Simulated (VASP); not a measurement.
# LaBRh3 (Pm-3m) in VASP: single point with PBEsol

Aim: the single point of LaBRh3 with PBEsol.

Everything below comes from runs of VASP 6.6.1. Logs are shortened: lines on timing, memory, paths and dates and some standing lists are left out, and cuts for length are marked.

## (1) The cell of the first run

The structure is cubic, space group Pm-3m (No. 221). Conventional cell: a = 4.242 Å, b = 4.242 Å, c = 4.242 Å, α = 90.00°, β = 90.00°, γ = 90.00°. Within 3.9 Å of La (site symmetry m-3m) lie 12 Rh at 3.00 Å and 8 B at 3.67 Å. B (site symmetry m-3m) has 6 Rh at 2.12 Å within 2.8 Å. Within 2.8 Å of Rh (site symmetry 4/mmm) lie 2 B at 2.12 Å.

## (2) Single point, PBEsol

File INCAR:

```
ALGO = Normal ; EDIFF = 1E-6
ENCUT = 500 ; GGA = PS
GGA_COMPAT = False ; ISIF = 2
ISMEAR = -1 ; LASPH = True
LCHARG = False ; LMAXMIX = 6
LREAL = False ; LWAVE = False
NBANDS = 38 ; NELM = 200
PREC = Accurate ; SIGMA = 0.1
```

File KPOINTS:

```
k-points
0
Gamma
  5 5 5
```

File POSCAR:

```
LaBRh3
1.0
    4.2420000000      0.0000000000      0.0000000000
    0.0000000000      4.2420000000      0.0000000000
    0.0000000000      0.0000000000      4.2420000000
La B Rh
1 1 3
Direct
    0.0000000000      0.0000000000      0.0000000000
    0.5000000000      0.5000000000      0.5000000000
    0.0000000000      0.5000000000      0.5000000000
    0.5000000000      0.0000000000      0.5000000000
    0.5000000000      0.5000000000      0.0000000000
```

Potentials or basis: VASP PAW PBE potentials, release 64 (La, B, Rh_pv).

Started as:

```bash
> cat potpaw_PBE.64/La/POTCAR potpaw_PBE.64/B/POTCAR potpaw_PBE.64/Rh_pv/POTCAR > POTCAR
> mpirun -np 1 vasp_std > vasp.out
```

OUTCAR:

```text
EDIFF = 1E-6
   ENCUT = 500
   GGA = PS
   ISIF = 2
   ISMEAR = -1
   LASPH = True
   LREAL = False
   NELM = 200
   PREC = Accurate

 ion  position               nearest neighbor table
   1  0.000  0.000  0.000-   3 3.00   4 3.00   5 3.00   3 3.00   4 3.00   3 3.00   5 3.00   3 3.00
                             4 3.00   5 3.00   4 3.00   5 3.00
   2  0.500  0.500  0.500-   3 2.12   4 2.12   5 2.12   5 2.12   4 2.12   3 2.12
   3  0.000  0.500  0.500-   2 2.12   2 2.12   4 3.00   5 3.00   1 3.00   5 3.00   1 3.00   4 3.00
                             1 3.00   1 3.00   4 3.00   5 3.00   5 3.00   4 3.00
   4  0.500  0.000  0.500-   2 2.12   2 2.12   3 3.00   5 3.00   1 3.00   5 3.00   1 3.00   3 3.00
                             5 3.00   5 3.00   1 3.00   3 3.00   1 3.00   3 3.00
   5  0.500  0.500  0.000-   2 2.12   2 2.12   3 3.00   4 3.00   1 3.00   3 3.00   4 3.00   1 3.00
                             4 3.00   4 3.00   1 3.00   3 3.00   3 3.00   1 3.00

  LATTYP: Found a simple cubic cell.
 ALAT       =     4.2420000000

  Lattice vectors:

 A1 = (   4.2420000000,   0.0000000000,   0.0000000000)
 A2 = (   0.0000000000,   4.2420000000,   0.0000000000)
 A3 = (   0.0000000000,   0.0000000000,   4.2420000000)

Analysis of symmetry for initial positions (statically):
=====================================================================
 Subroutine PRICEL returns:
 Original cell was already a primitive cell.

 Routine SETGRP: Setting up the symmetry group for a
 simple cubic supercell.

 Subroutine GETGRP returns: Found 48 space group operations
 (whereof 48 operations were pure point group operations)
 out of a pool of 48 trial point group operations.

The static configuration has the point symmetry O_h .

Analysis of symmetry for dynamics (positions and initial velocities):
=====================================================================
 Subroutine PRICEL returns:
 Original cell was already a primitive cell.

 Routine SETGRP: Setting up the symmetry group for a
 simple cubic supercell.

 Subroutine GETGRP returns: Found 48 space group operations
 (whereof 48 operations were pure point group operations)
 out of a pool of 48 trial point group operations.

The dynamic configuration has the point symmetry O_h .

 Subroutine INISYM returns: Found 48 space group operations
 (whereof 48 operations are pure point group operations),
 and found     1 'primitive' translations

----------------------------------------------------------------------------------------

                                     Primitive cell

  volume of cell :      76.3329

  direct lattice vectors                    reciprocal lattice vectors
     4.242000000  0.000000000  0.000000000     0.235737860  0.000000000  0.000000000
     0.000000000  4.242000000  0.000000000     0.000000000  0.235737860  0.000000000
     0.000000000  0.000000000  4.242000000     0.000000000  0.000000000  0.235737860

  length of vectors
     4.242000000  4.242000000  4.242000000     0.235737860  0.235737860  0.235737860

  position of ions in fractional coordinates (direct lattice)
     0.000000000  0.000000000  0.000000000
     0.500000000  0.500000000  0.500000000
     0.000000000  0.500000000  0.500000000
     0.500000000  0.000000000  0.500000000
     0.500000000  0.500000000  0.000000000

  ion indices of the primitive-cell ions
   primitive index   ion index
                 1           1
                 2           2
                 3           3
                 4           4
                 5           5

----------------------------------------------------------------------------------------

 KPOINTS: k-points

Automatic generation of k-mesh.
 Grid dimensions read from file:
 generate k-points for:    5    5    5

 Generating k-lattice:

  Cartesian coordinates                     Fractional coordinates (reciprocal lattice)
     0.047147572  0.000000000  0.000000000     0.200000000  0.000000000  0.000000000
     0.000000000  0.047147572  0.000000000     0.000000000  0.200000000  0.000000000
     0.000000000  0.000000000  0.047147572     0.000000000  0.000000000  0.200000000

  Length of vectors
     0.047147572  0.047147572  0.047147572

  Shift w.r.t. Gamma in fractional coordinates (k-lattice)
     0.000000000  0.000000000  0.000000000

 Subroutine IBZKPT returns following result:
 ===========================================

 Found     10 irreducible k-points:

 Following reciprocal coordinates:
            Coordinates               Weight
  0.000000  0.000000  0.000000      1.000000
  0.200000  0.000000  0.000000      6.000000
  0.400000  0.000000  0.000000      6.000000
  0.200000  0.200000  0.000000     12.000000
  0.400000  0.200000  0.000000     24.000000
  0.400000  0.400000  0.000000     12.000000
  0.200000  0.200000  0.200000      8.000000
  0.400000  0.200000  0.200000     24.000000
  0.400000  0.400000  0.200000     24.000000
  0.400000  0.400000  0.400000      8.000000
   k-points           NKPTS =     10   k-points in BZ     NKDIM =     10   number of bands    NBANDS=     38
   number of dos      NEDOS =    301   number of ions     NIONS =      5
   total plane-waves  NPLWV =  32768
   dimension x,y,z NGX =    32 NGY =   32 NGZ =   32
   dimension x,y,z NGXF=    64 NGYF=   64 NGZF=   64
   ions per type =               1   1   3
   NGX,Y,Z   is equivalent  to a cutoff of  12.54, 12.54, 12.54 a.u.
   NGXF,Y,Z  is equivalent  to a cutoff of  25.08, 25.08, 25.08 a.u.
 SYSTEM =  unknown system
   PREC   = accura    normal or accurate (medium, high low for compatibility)
   ISTART =      0    job   : 0-new  1-cont  2-samecut
   ICHARG =      2    charge: 1-file 2-atom 10-const
   ISPIN  =      1    spin polarized calculation?
   LNONCOLLINEAR =      F non collinear calculations
   LSORBIT =      F    spin-orbit coupling
   LASPH  =      T    aspherical Exc in radial PAW
   ENCUT  =  500.0 eV  36.75 Ry    6.06 a.u.   7.73  7.73  7.73*2*pi/ulx,y,z
   NELM   =    200;   NELMIN=  2; NELMDL= -5     # of ELM steps
   EDIFF  = 0.1E-05   stopping-criterion for ELM
   LREAL  =      F    real-space projection
   EDIFFG = 0.1E-04   stopping-criterion for IOM
   NSW    =      0    number of steps for IOM
   IBRION =     -1    ionic relax: 0-MD 1-quasi-New 2-CG
   NFREE  =      0    steps in history (QN), initial steepest desc. (CG)
   ISIF   =      2    stress and relaxation
   ISYM   =      2    0-nonsym 1-usesym 2-fastsym
   POTIM  = 0.5000    time-step for ionic-motion
   TEBEG  =    0.0;   TEEND  =   0.0 temperature during run
   PSTRESS=    0.0 pullay stress
   NELECT =      59.0000    total number of electrons
   NUPDOWN=      -1.0000    fix difference up-down
   EMIN   =  10.00;   EMAX   =-10.00  energy-range for DOS
   EFERMI =   0.00;   METHOD = LEGACY
   ISMEAR =    -1;   SIGMA  =   0.10  broadening in eV -4-tet -1-fermi 0-gaus
   EFERMI_NEDOS =   21; number of points for ismear=-14 and -15
   IALGO  =     38    algorithm
   IMIX   =      4    mixing-type and parameters
     AMIX     =   0.40;   BMIX     =  1.00
     AMIX_MAG =   1.60;   BMIX_MAG =  1.00
  volume/ion in A,a.u.               =      15.27       103.02
  Fermi-wavevector in a.u.,A,eV,Ry     =   1.502409  2.839141 30.711516  2.257233
  Thomas-Fermi vector in A             =   2.613653
   LORBIT       =      0    0 simple, 1 ext, 2 COOP (PROOUT), +10 PAW based schemes
   GGA     = PS    functional components
   LHFCALC =     F    Hartree Fock is set to
   AEXX    =    0.0000 exact exchange contribution
   IVDW    =     0    specifies the selected vdW correction
   LEPSILON=     F    determine dielectric tensor
   LRPA    =     F    only Hartree local field effects (RPA)
 non-spin polarized calculation
  energy-cutoff  :      500.00
  volume of cell :       76.33
 maximum number of plane-waves:      1951
 NGX is ok and might be reduce to    32
   NGX = 15   NGY = 15   NGZ = 15

 number of electron      58.9999956 magnetization

 Free energy of the ion-electron system (eV)
  ---------------------------------------------------
  ext. energy  EPLUGINS =         0.00000000
  ---------------------------------------------------
  free energy    TOTEN  =       -40.23260208 eV

  energy without entropy =      -40.12063374  energy(sigma->0) =      -40.17661791

 E-fermi :  10.2723     XC(G=0): -12.7804

 val. band max:       10.1778291285   @ k =   0.2000   0.0000   0.0000
 cond. band min:      10.3240640801   @ k =   0.4000   0.4000   0.2000
 fundamental gap:      0.1462349515
 Fermi energy:        10.2722509855

 k-point     1 :       0.0000    0.0000    0.0000
  band No.  band energies     occupation
      1     -35.9350      2.00000
      2     -35.9350      2.00000
      3     -35.9350      2.00000
      4     -35.4922      2.00000
      5     -35.4922      2.00000
      6     -35.4922      2.00000
[... 30 lines left out ...]
     37      14.1237      0.00000
     38      14.1357      0.00000

 k-point     2 :       0.2000    0.0000    0.0000
  band No.  band energies     occupation
      1     -35.9321      2.00000
      2     -35.9321      2.00000
      3     -35.9291      2.00000
      4     -35.4992      2.00000
      5     -35.4931      2.00000
      6     -35.4931      2.00000
[... 30 lines left out ...]
     37      14.0381      0.00000
     38      14.1512      0.00000

 k-point     3 :       0.4000    0.0000    0.0000
  band No.  band energies     occupation
      1     -35.9272      2.00000
      2     -35.9272      2.00000
      3     -35.9191      2.00000
      4     -35.5110      2.00000
      5     -35.4961      2.00000
      6     -35.4961      2.00000
[... 30 lines left out ...]
     37      14.1694      0.00000
     38      14.1701      0.00000

 k-point     4 :       0.2000    0.2000    0.0000
  band No.  band energies     occupation
      1     -35.9539      2.00000
      2     -35.9292      2.00000
      3     -35.9004      2.00000
      4     -35.5201      2.00000
      5     -35.4936      2.00000
      6     -35.4925      2.00000
[... 30 lines left out ...]
     37      14.0827      0.00000
     38      14.1645      0.00000

 k-point     5 :       0.4000    0.2000    0.0000
  band No.  band energies     occupation
      1     -35.9649      2.00000
      2     -35.9244      2.00000
      3     -35.8776      2.00000
      4     -35.5393      2.00000
      5     -35.4977      2.00000
      6     -35.4960      2.00000
[... 30 lines left out ...]
     37      14.1398      0.00000
     38      14.1710      0.00000

 k-point     6 :       0.4000    0.4000    0.0000
  band No.  band energies     occupation
      1     -35.9889      2.00000
      2     -35.9196      2.00000
      3     -35.8470      2.00000
      4     -35.5638      2.00000
      5     -35.4976      2.00000
      6     -35.4975      2.00000
[... 30 lines left out ...]
     37      14.1366      0.00000
     38      14.1593      0.00000

 k-point     7 :       0.2000    0.2000    0.2000
  band No.  band energies     occupation
      1     -35.9788      2.00000
      2     -35.8983      2.00000
      3     -35.8983      2.00000
      4     -35.5241      2.00000
      5     -35.5158      2.00000
      6     -35.5158      2.00000
[... 30 lines left out ...]
     37      14.1154      0.00000
     38      14.1273      0.00000

 k-point     8 :       0.4000    0.2000    0.2000
  band No.  band energies     occupation
      1     -35.9971      2.00000
      2     -35.8948      2.00000
      3     -35.8700      2.00000
      4     -35.5424      2.00000
      5     -35.5332      2.00000
      6     -35.5179      2.00000
[... 30 lines left out ...]
     37      14.0857      0.00000
     38      14.1308      0.00000

 k-point     9 :       0.4000    0.4000    0.2000
  band No.  band energies     occupation
      1     -36.0245      2.00000
      2     -35.8825      2.00000
      3     -35.8466      2.00000
      4     -35.5635      2.00000
      5     -35.5373      2.00000
      6     -35.5366      2.00000
[... 30 lines left out ...]
     37      14.0505      0.00000
     38      14.1200      0.00000

 k-point    10 :       0.4000    0.4000    0.4000
  band No.  band energies     occupation
      1     -36.0584      2.00000
      2     -35.8460      2.00000
      3     -35.8460      2.00000
      4     -35.5640      2.00000
      5     -35.5620      2.00000
      6     -35.5620      2.00000
[... 30 lines left out ...]
     37      14.0411      0.00000
     38      14.0730      0.00000

------------------------ aborting loop because EDIFF is reached ----------------------------------------

  FORCE on cell =-STRESS in cart. coord.  units (eV):
  Direction    XX          YY          ZZ          XY          YZ          ZX
  --------------------------------------------------------------------------------------
  -------------------------------------------------------------------------------------
  Total       -1.0609357     -1.0609357     -1.0609357      0.0000000     -0.0000000      0.0000000
  in kB      -22.2683300    -22.2683300    -22.2683300      0.0000000     -0.0000000      0.0000000
  external PRESSURE =     -22.2683300 kB  Pullay stress =       0.0000000 kB

 VOLUME and BASIS-vectors are now :
 -----------------------------------------------------------------------------
  energy-cutoff  :      500.00
  volume of cell :       76.33
      direct lattice vectors                 reciprocal lattice vectors
     4.242000000  0.000000000  0.000000000     0.235737860  0.000000000  0.000000000
     0.000000000  4.242000000  0.000000000     0.000000000  0.235737860  0.000000000
     0.000000000  0.000000000  4.242000000     0.000000000  0.000000000  0.235737860

 POSITION                                       TOTAL-FORCE (eV/Angst)
 -----------------------------------------------------------------------------------
      0.00000      0.00000      0.00000         0.000000      0.000000      0.000000
      2.12100      2.12100      2.12100         0.000000      0.000000      0.000000
      0.00000      2.12100      2.12100         0.000000      0.000000      0.000000
      2.12100      0.00000      2.12100         0.000000      0.000000      0.000000
      2.12100      2.12100      0.00000         0.000000      0.000000      0.000000
 -----------------------------------------------------------------------------------
    total drift:                                0.000000     -0.000000     -0.000000

  FREE ENERGIE OF THE ION-ELECTRON SYSTEM (eV)
  ---------------------------------------------------
  free  energy   TOTEN  =       -40.2326020841 eV

  energy  without entropy=      -40.1206337355  energy(sigma->0) =      -40.17661791
```

Wall time 45 s (1 thread of Intel Xeon 8259CL, shared host); peak memory 0.2 GiB.

Results:

- Free energy: -40.2326 eV
- Pressure: -2.2 GPa
- Band gap on the k mesh: zero (an odd number of electrons rules out a gap without spin polarisation)

Caveat: the PAW data sets were made with another functional, which shifts forces and pressure a little; spin-orbit coupling is left out, which moves the levels of the heavy elements.
